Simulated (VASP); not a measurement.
# KMgH3 (Cmmm) in VASP: notebook

The runs below take KMgH3 through single point, with r2SCAN.

All numbers are computed with VASP 6.6.1; they aren't measurements. Logs are shortened: lines on timing, memory, paths and dates and some standing lists are left out, and cuts for length are marked.

### 1 The cell of the first run

Symmetry: Cmmm, No. 65, orthorhombic system. The conventional cell has a = 5.621 Å, b = 5.763 Å, c = 4.025 Å, α = 90.00°, β = 90.00°, γ = 90.00°. Within 3.7 Å of K (site symmetry mmm) lie 12 H at 2.81 to 2.88 Å and 8 Mg at 3.46 to 3.51 Å. Mg (site symmetry mmm) has 6 H at 2.01 Å within 2.7 Å. H (site symmetry 2/m) has 2 Mg at 2.01 Å within 2.7 Å. Within 2.7 Å of H (site symmetry mmm) lie 2 Mg at 2.01 Å.

### 2 Single point, r2SCAN (strain +0.0250 x Voigt [0, 0, 0, 0, 0, 1])

Input file POSCAR:

```
KMgH3
1.0
    4.0250000000      0.0503125000      0.0000000000
    0.0503125000      4.0250000000      0.0000000000
    0.0000000000      0.0000000000      4.0250000000
K Mg H
1 1 3
Direct
    0.0000000000      0.0000000000      0.0000000000
    0.5000000000      0.5000000000      0.5000000000
    0.0000000000      0.5000000000      0.5000000000
    0.5000000000      0.0000000000      0.5000000000
    0.5000000000      0.5000000000      0.0000000000
```

Input file INCAR.step1:

```
SYSTEM = KMgH3
PREC     = Accurate       ! precision mode
ENCUT    = 660            ! plane-wave cutoff, eV
ISMEAR   = 0              ! smearing method
SIGMA    = 0.05           ! smearing width, eV
LREAL    = .FALSE.        ! projectors in reciprocal space
LASPH    = .TRUE.         ! aspherical terms in the spheres
NELM     = 120            ! most SCF steps
NBANDS   = 15             ! bands
GGA      = PE             ! functional
ALGO     = Normal         ! electronic algorithm
EDIFF    = 1E-5           ! SCF threshold, eV
LWAVE    = .TRUE.         ! write WAVECAR
LCHARG   = .FALSE.        ! write CHGCAR
GGA_COMPAT= .FALSE.
```

Input file INCAR.step2:

```
SYSTEM = KMgH3
PREC     = Accurate       ! precision mode
ENCUT    = 660            ! plane-wave cutoff, eV
EDIFF    = 1E-6           ! SCF threshold, eV
ISMEAR   = 0              ! smearing method
SIGMA    = 0.05           ! smearing width, eV
LREAL    = .FALSE.        ! projectors in reciprocal space
LASPH    = .TRUE.         ! aspherical terms in the spheres
NELM     = 120            ! most SCF steps
ALGO     = Normal         ! electronic algorithm
ISIF     = 2              ! what is computed and relaxed
LWAVE    = .FALSE.        ! write WAVECAR
LCHARG   = .FALSE.        ! write CHGCAR
METAGGA  = R2SCAN         ! meta-GGA
LMIXTAU  = .TRUE.       
NBANDS   = 15             ! bands
ISTART   = 1            
GGA_COMPAT= .FALSE.
```

Input file KPOINTS:

```
Automatic mesh
0
G
  6 6 6
  0 0 0
```

Potentials or basis: VASP PAW PBE potentials, release 64 (K_sv, Mg, H).

Launch:

```
> cat potpaw_PBE.64/K_sv/POTCAR potpaw_PBE.64/Mg/POTCAR potpaw_PBE.64/H/POTCAR > POTCAR
> cp INCAR.step1 INCAR
> mpirun -np 1 vasp_std > vasp.out
> cp INCAR.step2 INCAR
> mpirun -np 1 vasp_std > vasp.out
```

OUTCAR:

```text
SYSTEM = KMgH3
   PREC = Accurate
   ENCUT = 660
   EDIFF = 1E-6
   ISMEAR = 0
   LREAL = .FALSE.
   LASPH = .TRUE.
   NELM = 120
   ISIF = 2
   METAGGA = R2SCAN
   ISTART = 1

 ion  position               nearest neighbor table
   1  0.000  0.000  0.000-   2 3.46   2 3.46   2 3.46   2 3.46   2 3.51   2 3.51   2 3.51   2 3.51

   2  0.500  0.500  0.500-   5 2.01   5 2.01   3 2.01   4 2.01   4 2.01   3 2.01   1 3.46   1 3.46
                             1 3.46   1 3.46   1 3.51   1 3.51   1 3.51   1 3.51
   3  0.000  0.500  0.500-   2 2.01   2 2.01
   4  0.500  0.000  0.500-   2 2.01   2 2.01
   5  0.500  0.500  0.000-   2 2.01   2 2.01

  LATTYP: Found a base centered orthorhombic cell.
 ALAT       =     5.6210569687
 B/A-ratio  =     1.0253164557
 C/A-ratio  =     0.7160574999

  Lattice vectors:

 A1 = (  -0.0503125000,  -4.0250000000,   0.0000000000)
 A2 = (   4.0250000000,   0.0503125000,   0.0000000000)
 A3 = (   0.0000000000,   0.0000000000,   4.0250000000)

Analysis of symmetry for initial positions (statically):
=====================================================================
 Subroutine PRICEL returns:
 Original cell was already a primitive cell.

 Routine SETGRP: Setting up the symmetry group for a
 base centered orthorhombic supercell.

 Subroutine GETGRP returns: Found  8 space group operations
 (whereof  8 operations were pure point group operations)
 out of a pool of  8 trial point group operations.

The static configuration has the point symmetry D_2h.

Analysis of symmetry for dynamics (positions and initial velocities):
=====================================================================
 Subroutine PRICEL returns:
 Original cell was already a primitive cell.

 Routine SETGRP: Setting up the symmetry group for a
 base centered orthorhombic supercell.

 Subroutine GETGRP returns: Found  8 space group operations
 (whereof  8 operations were pure point group operations)
 out of a pool of  8 trial point group operations.

The dynamic configuration has the point symmetry D_2h.

 Subroutine INISYM returns: Found  8 space group operations
 (whereof  8 operations are pure point group operations),
 and found     1 'primitive' translations

----------------------------------------------------------------------------------------
[... 111 lines left out ...]
   NUPDOWN=      -1.0000    fix difference up-down
   EMIN   =  10.00;   EMAX   =-10.00  energy-range for DOS
   EFERMI =   0.00;   METHOD = LEGACY
   ISMEAR =     0;   SIGMA  =   0.05  broadening in eV -4-tet -1-fermi 0-gaus
   EFERMI_NEDOS =   21; number of points for ismear=-14 and -15
   IALGO  =     38    algorithm
   IMIX   =      4    mixing-type and parameters
     AMIX     =   0.40;   BMIX     =  1.00
     AMIX_MAG =   1.60;   BMIX_MAG =  1.00
  volume/ion in A,a.u.               =      13.04        87.99
  Fermi-wavevector in a.u.,A,eV,Ry     =   0.980334  1.852563 13.075955  0.961056
  Thomas-Fermi vector in A             =   2.111257
   LORBIT       =      0    0 simple, 1 ext, 2 COOP (PROOUT), +10 PAW based schemes
   METAGGA = R2SCAN    functional components
   LHFCALC =     F    Hartree Fock is set to
   AEXX    =    0.0000 exact exchange contribution
   IVDW    =     0    specifies the selected vdW correction
   LEPSILON=     F    determine dielectric tensor
   LRPA    =     F    only Hartree local field effects (RPA)
 non-spin polarized calculation
 Gauss-broadening in eV      SIGMA  =   0.05
  energy-cutoff  :      660.00
  volume of cell :       65.20
 maximum number of plane-waves:      2528
 NGX is ok and might be reduce to    36
   NGX = 17   NGY = 17   NGZ = 17

 number of electron      14.0000001 magnetization

 Free energy of the ion-electron system (eV)
  ---------------------------------------------------
  ext. energy  EPLUGINS =         0.00000000
  ---------------------------------------------------
  free energy    TOTEN  =       -22.31957291 eV

  energy without entropy =      -22.31957291  energy(sigma->0) =      -22.31957291

 E-fermi :  -0.3051     XC(G=0):  -8.7044

 val. band max:       -0.5529719821   @ k =   0.0000   0.0000   0.5000
 cond. band min:       2.5172774986   @ k =   0.5000   0.5000   0.5000
 fundamental gap:      3.0702494807
 Fermi energy:        -0.3050577279

 k-point     1 :       0.0000    0.0000    0.0000
  band No.  band energies     occupation
      1     -30.6744      2.00000
      2     -13.3691      2.00000
      3     -13.3646      2.00000
      4     -13.3592      2.00000
      5      -6.0138      2.00000
      6      -0.9868      2.00000
      7      -0.9802      2.00000
      8       5.9188      0.00000
      9       5.9228      0.00000
     10       5.9324      0.00000
     11       8.2652      0.00000
     12       8.2971      0.00000
     13       9.2829      0.00000
     14       9.3669      0.00000
[... 401 lines left out ...]
      2     -13.5431      2.00000
      3     -13.4830      2.00000
      4     -13.3753      2.00000
      5      -3.6396      2.00000
      6      -2.6645      2.00000
      7      -1.9529      2.00000
      8       4.5610      0.00000
      9       4.7815      0.00000
     10       6.4020      0.00000
     11       7.1447      0.00000
     12       8.4807      0.00000
     13       9.3061      0.00000
     14      10.6477      0.00000
     15      11.1016      0.00000

 [... further k-points ...]

------------------------ aborting loop because EDIFF is reached ----------------------------------------

  FORCE on cell =-STRESS in cart. coord.  units (eV):
  Direction    XX          YY          ZZ          XY          YZ          ZX
  --------------------------------------------------------------------------------------
  -------------------------------------------------------------------------------------
  Total       -0.3944885     -0.3944885     -0.3999674     -0.4151885      0.0000000      0.0000000
  in kB       -9.6942705     -9.6942705     -9.8289118    -10.2029580      0.0000000      0.0000000
  external PRESSURE =      -9.7391509 kB  Pullay stress =       0.0000000 kB

 VOLUME and BASIS-vectors are now :
 -----------------------------------------------------------------------------
  energy-cutoff  :      660.00
  volume of cell :       65.20
      direct lattice vectors                 reciprocal lattice vectors
     4.025000000  0.050312500  0.000000000     0.248486031 -0.003106075  0.000000000
     0.050312500  4.025000000  0.000000000    -0.003106075  0.248486031  0.000000000
     0.000000000  0.000000000  4.025000000     0.000000000  0.000000000  0.248447205

 POSITION                                       TOTAL-FORCE (eV/Angst)
 -----------------------------------------------------------------------------------
      0.00000      0.00000      0.00000         0.000000      0.000000      0.000000
      2.03766      2.03766      2.01250        -0.000000      0.000000      0.000000
      0.02516      2.01250      2.01250         0.000000      0.000000      0.000000
      2.01250      0.02516      2.01250         0.000000      0.000000      0.000000
      2.03766      2.03766      0.00000         0.000000      0.000000      0.000000
 -----------------------------------------------------------------------------------
    total drift:                               -0.000000     -0.000000     -0.000000

  FREE ENERGIE OF THE ION-ELECTRON SYSTEM (eV)
  ---------------------------------------------------
  free  energy   TOTEN  =       -22.3195729094 eV

  energy  without entropy=      -22.3195729094  energy(sigma->0) =      -22.31957291
```

OSZICAR.step1:

```text
N       E                     dE             d eps       ncg     rms          rms(c)
DAV:   1     0.663216401173E+02    0.66322E+02   -0.66731E+03  1560   0.980E+02
DAV:   2    -0.112193027555E+02   -0.77541E+02   -0.72073E+02  1924   0.219E+02
DAV:   3    -0.149761325118E+02   -0.37568E+01   -0.37417E+01  2336   0.384E+01
DAV:   4    -0.151058503750E+02   -0.12972E+00   -0.12969E+00  2059   0.592E+00
DAV:   5    -0.151075024870E+02   -0.16521E-02   -0.16520E-02  2317   0.662E-01    0.619E+00
DAV:   6    -0.142610819177E+02    0.84642E+00   -0.41501E-01  2029   0.355E+00    0.385E+00
DAV:   7    -0.139882725471E+02    0.27281E+00   -0.65054E-01  2078   0.401E+00    0.129E+00
DAV:   8    -0.139977359406E+02   -0.94634E-02   -0.45367E-02  1836   0.146E+00    0.226E-01
DAV:   9    -0.139990750612E+02   -0.13391E-02   -0.28973E-03  2144   0.326E-01    0.144E-01
DAV:  10    -0.139990466401E+02    0.28421E-04   -0.22865E-04  1949   0.824E-02    0.281E-02
DAV:  11    -0.139990468898E+02   -0.24971E-06   -0.21522E-05  2176   0.223E-02
   1 F= -.13999047E+02 E0= -.13999047E+02  d E =-.471767E-16
```

Wall time 2.1 min (1 thread of AMD EPYC 9R45 (Zen 5), shared host); peak memory 0.24 GiB.

Results:

* Free energy: -22.3196 eV
* Pressure: -1.0 GPa
* Band gap on the k mesh: 3.07 eV (least direct gap 5.05 eV)

Stress tensor (GPa, compression positive):
```
-0.97 -1.02  0.00
-1.02 -0.97  0.00
 0.00  0.00 -0.98
```

Levels at points of the mesh, in eV from the valence-band top:
```
           k point  band 5  band 6  band 7  band 8  band 9  band 10
(0.00, 0.00, 0.00)   -5.46   -0.43   -0.43    6.47    6.48     6.49
(0.50, 0.00, 0.00)   -3.80   -2.70    0.00    6.03    6.05     6.56
(0.50, 0.50, 0.00)   -2.82   -2.01   -1.83    4.27    6.91     7.60
(0.00, 0.00, 0.50)   -3.80   -2.70    0.00    5.99    6.12     6.54
(0.50, 0.00, 0.50)   -2.82   -1.92   -1.92    4.27    6.86     7.63
(0.50, 0.50, 0.50)   -2.15   -2.07   -1.98    3.07    6.22     6.34
```

Caveat: the cell differs from its parent crystal (strain +0.0250 x Voigt [0, 0, 0, 0, 0, 1]); the PAW data sets were made with another functional, which shifts forces and pressure a little.

### 3 Single point, r2SCAN (strain +0.0125 x Voigt [0, 0, 0, 0, 0, 1])

POSCAR: that of step 2 with these lines changed.

```diff
@@ -2,4 +2,4 @@
 1.0
-    4.0250000000      0.0503125000      0.0000000000
-    0.0503125000      4.0250000000      0.0000000000
+    4.0250000000      0.0251562500      0.0000000000
+    0.0251562500      4.0250000000      0.0000000000
     0.0000000000      0.0000000000      4.0250000000
```

Input file INCAR.step1:

```
SYSTEM = KMgH3
PREC     = Accurate       ! precision mode
ENCUT    = 660            ! plane-wave cutoff, eV
ISMEAR   = 0              ! smearing method
SIGMA    = 0.05           ! smearing width, eV
LREAL    = .False.        ! projectors in reciprocal space
LASPH    = .True.         ! aspherical terms in the spheres
NELM     = 120            ! most SCF steps
NBANDS   = 15             ! bands
GGA      = PE             ! functional
ALGO     = Normal         ! electronic algorithm
EDIFF    = 1E-5           ! SCF threshold, eV
LWAVE    = .True.         ! write WAVECAR
LCHARG   = .False.        ! write CHGCAR
GGA_COMPAT= .False.
```

Input file INCAR.step2:

```
SYSTEM = KMgH3
PREC     = Accurate       ! precision mode
ENCUT    = 660            ! plane-wave cutoff, eV
EDIFF    = 1E-6           ! SCF threshold, eV
ISMEAR   = 0              ! smearing method
SIGMA    = 0.05           ! smearing width, eV
LREAL    = .False.        ! projectors in reciprocal space
LASPH    = .True.         ! aspherical terms in the spheres
NELM     = 120            ! most SCF steps
ALGO     = Normal         ! electronic algorithm
ISIF     = 2              ! what is computed and relaxed
LWAVE    = .False.        ! write WAVECAR
LCHARG   = .True.         ! write CHGCAR
METAGGA  = R2SCAN         ! meta-GGA
LMIXTAU  = .True.       
LELF     = .True.         ! ELF
LVHAR    = .True.       
NBANDS   = 15             ! bands
ISTART   = 1            
GGA_COMPAT= .False.
```

Input file KPOINTS:

```
regular mesh
0
Gamma
  6 6 6
  0 0 0
```

Potentials or basis: VASP PAW PBE potentials, release 64 (K_sv, Mg, H).

Launch:

```
> cat potpaw_PBE.64/K_sv/POTCAR potpaw_PBE.64/Mg/POTCAR potpaw_PBE.64/H/POTCAR > POTCAR
> cp INCAR.step1 INCAR
> mpirun -np 1 vasp_std > vasp.out
> cp INCAR.step2 INCAR
> mpirun -np 1 vasp_std > vasp.out
```

OUTCAR:

```text
SYSTEM = KMgH3
   PREC = Accurate
   ENCUT = 660
   EDIFF = 1E-6
   ISMEAR = 0
   LREAL = .False.
   LASPH = .True.
   NELM = 120
   ISIF = 2
   METAGGA = R2SCAN
   ISTART = 1

 ion  position               nearest neighbor table
   1  0.000  0.000  0.000-   2 3.47   2 3.47   2 3.47   2 3.47   2 3.50   2 3.50   2 3.50   2 3.50

   2  0.500  0.500  0.500-   5 2.01   5 2.01   3 2.01   4 2.01   4 2.01   3 2.01   1 3.47   1 3.47
                             1 3.47   1 3.47   1 3.50   1 3.50   1 3.50   1 3.50
   3  0.000  0.500  0.500-   2 2.01   2 2.01
   4  0.500  0.000  0.500-   2 2.01   2 2.01
   5  0.500  0.500  0.000-   2 2.01   2 2.01

  LATTYP: Found a base centered orthorhombic cell.
 ALAT       =     5.6566332786
 B/A-ratio  =     1.0125786164
 C/A-ratio  =     0.7115539936

  Lattice vectors:

 A1 = (  -0.0251562500,  -4.0250000000,   0.0000000000)
 A2 = (   4.0250000000,   0.0251562500,   0.0000000000)
[... 197 lines left out ...]
      6      -0.9857      2.00000
      7      -0.9841      2.00000
      8       5.9194      0.00000
      9       5.9221      0.00000
     10       5.9262      0.00000
     11       8.2867      0.00000
     12       8.2948      0.00000
     13       9.3144      0.00000
     14       9.3513      0.00000
[... 401 lines left out ...]
      2     -13.5434      2.00000
      3     -13.4833      2.00000
      4     -13.3752      2.00000
      5      -3.6388      2.00000
      6      -2.6644      2.00000
      7      -1.9573      2.00000
      8       4.5963      0.00000
      9       4.7452      0.00000
     10       6.4030      0.00000
     11       7.1419      0.00000
     12       8.4788      0.00000
     13       9.3056      0.00000
     14      10.6542      0.00000
     15      11.1055      0.00000

 [... further k-points ...]

------------------------ aborting loop because EDIFF is reached ----------------------------------------

  FORCE on cell =-STRESS in cart. coord.  units (eV):
  Direction    XX          YY          ZZ          XY          YZ          ZX
  --------------------------------------------------------------------------------------
  -------------------------------------------------------------------------------------
  Total       -0.4001323     -0.4001323     -0.4014995     -0.2073750      0.0000000      0.0000000
  in kB       -9.8318098     -9.8318098     -9.8654037     -5.0954934      0.0000000      0.0000000
  external PRESSURE =      -9.8430078 kB  Pullay stress =       0.0000000 kB

 VOLUME and BASIS-vectors are now :
 -----------------------------------------------------------------------------
  energy-cutoff  :      660.00
  volume of cell :       65.20
      direct lattice vectors                 reciprocal lattice vectors
     4.025000000  0.025156250  0.000000000     0.248456910 -0.001552856  0.000000000
     0.025156250  4.025000000  0.000000000    -0.001552856  0.248456910  0.000000000
     0.000000000  0.000000000  4.025000000     0.000000000  0.000000000  0.248447205

 POSITION                                       TOTAL-FORCE (eV/Angst)
 -----------------------------------------------------------------------------------
      0.00000      0.00000      0.00000         0.000000      0.000000      0.000000
      2.02508      2.02508      2.01250         0.000000      0.000000      0.000000
      0.01258      2.01250      2.01250         0.000000      0.000000      0.000000
      2.01250      0.01258      2.01250         0.000000      0.000000      0.000000
      2.02508      2.02508      0.00000        -0.000000     -0.000000      0.000000
 -----------------------------------------------------------------------------------
    total drift:                                0.000000     -0.000000     -0.000000

  FREE ENERGIE OF THE ION-ELECTRON SYSTEM (eV)
  ---------------------------------------------------
  free  energy   TOTEN  =       -22.3234121526 eV

  energy  without entropy=      -22.3234121526  energy(sigma->0) =      -22.32341215
```

OUTCAR.step1:

```text
SYSTEM = KMgH3
   PREC = Accurate
   ENCUT = 660
   ISMEAR = 0
   LREAL = .False.
   LASPH = .True.
[... 669 lines left out ...]
      0.01258      2.01250      2.01250        -0.000000      0.000000      0.000000
      2.01250      0.01258      2.01250        -0.000000      0.000000      0.000000
      2.02508      2.02508      0.00000        -0.000000      0.000000      0.000000
 -----------------------------------------------------------------------------------
    total drift:                                0.000000     -0.000000      0.000000

  FREE ENERGIE OF THE ION-ELECTRON SYSTEM (eV)
  ---------------------------------------------------
  free  energy   TOTEN  =       -14.0026519315 eV

  energy  without entropy=      -14.0026519315  energy(sigma->0) =      -14.00265193
```

OSZICAR.step1:

```text
N       E                     dE             d eps       ncg     rms          rms(c)
DAV:   1     0.668573402272E+02    0.66857E+02   -0.67019E+03  1560   0.980E+02
DAV:   2    -0.113956532628E+02   -0.78253E+02   -0.72856E+02  1959   0.219E+02
DAV:   3    -0.149732903306E+02   -0.35776E+01   -0.35636E+01  2275   0.374E+01
DAV:   4    -0.151089002798E+02   -0.13561E+00   -0.13559E+00  2133   0.607E+00
DAV:   5    -0.151104962531E+02   -0.15960E-02   -0.15960E-02  2322   0.692E-01    0.619E+00
DAV:   6    -0.142646514520E+02    0.84584E+00   -0.41794E-01  2078   0.355E+00    0.385E+00
DAV:   7    -0.139918912324E+02    0.27276E+00   -0.64833E-01  2043   0.400E+00    0.129E+00
DAV:   8    -0.140013573136E+02   -0.94661E-02   -0.45413E-02  1871   0.146E+00    0.226E-01
DAV:   9    -0.140026946673E+02   -0.13374E-02   -0.30012E-03  2133   0.329E-01    0.146E-01
DAV:  10    -0.140026517110E+02    0.42956E-04   -0.23055E-04  1935   0.833E-02    0.283E-02
DAV:  11    -0.140026519315E+02   -0.22052E-06   -0.21516E-05  2091   0.220E-02
   1 F= -.14002652E+02 E0= -.14002652E+02  d E =-.124439E-11
```

It took 2.1 min on 1 thread of AMD EPYC 9R45 (Zen 5), shared host; peak memory 0.24 GiB.

Results:

| Quantity | Value |
| --- | --- |
| Free energy | -22.3234 eV |
| Pressure | -1.0 GPa |
| Band gap on the k mesh | 3.08 eV (least direct gap 5.10 eV) |

Caveat: the cell differs from its parent crystal (strain +0.0125 x Voigt [0, 0, 0, 0, 0, 1]); the PAW data sets were made with another functional, which shifts forces and pressure a little.
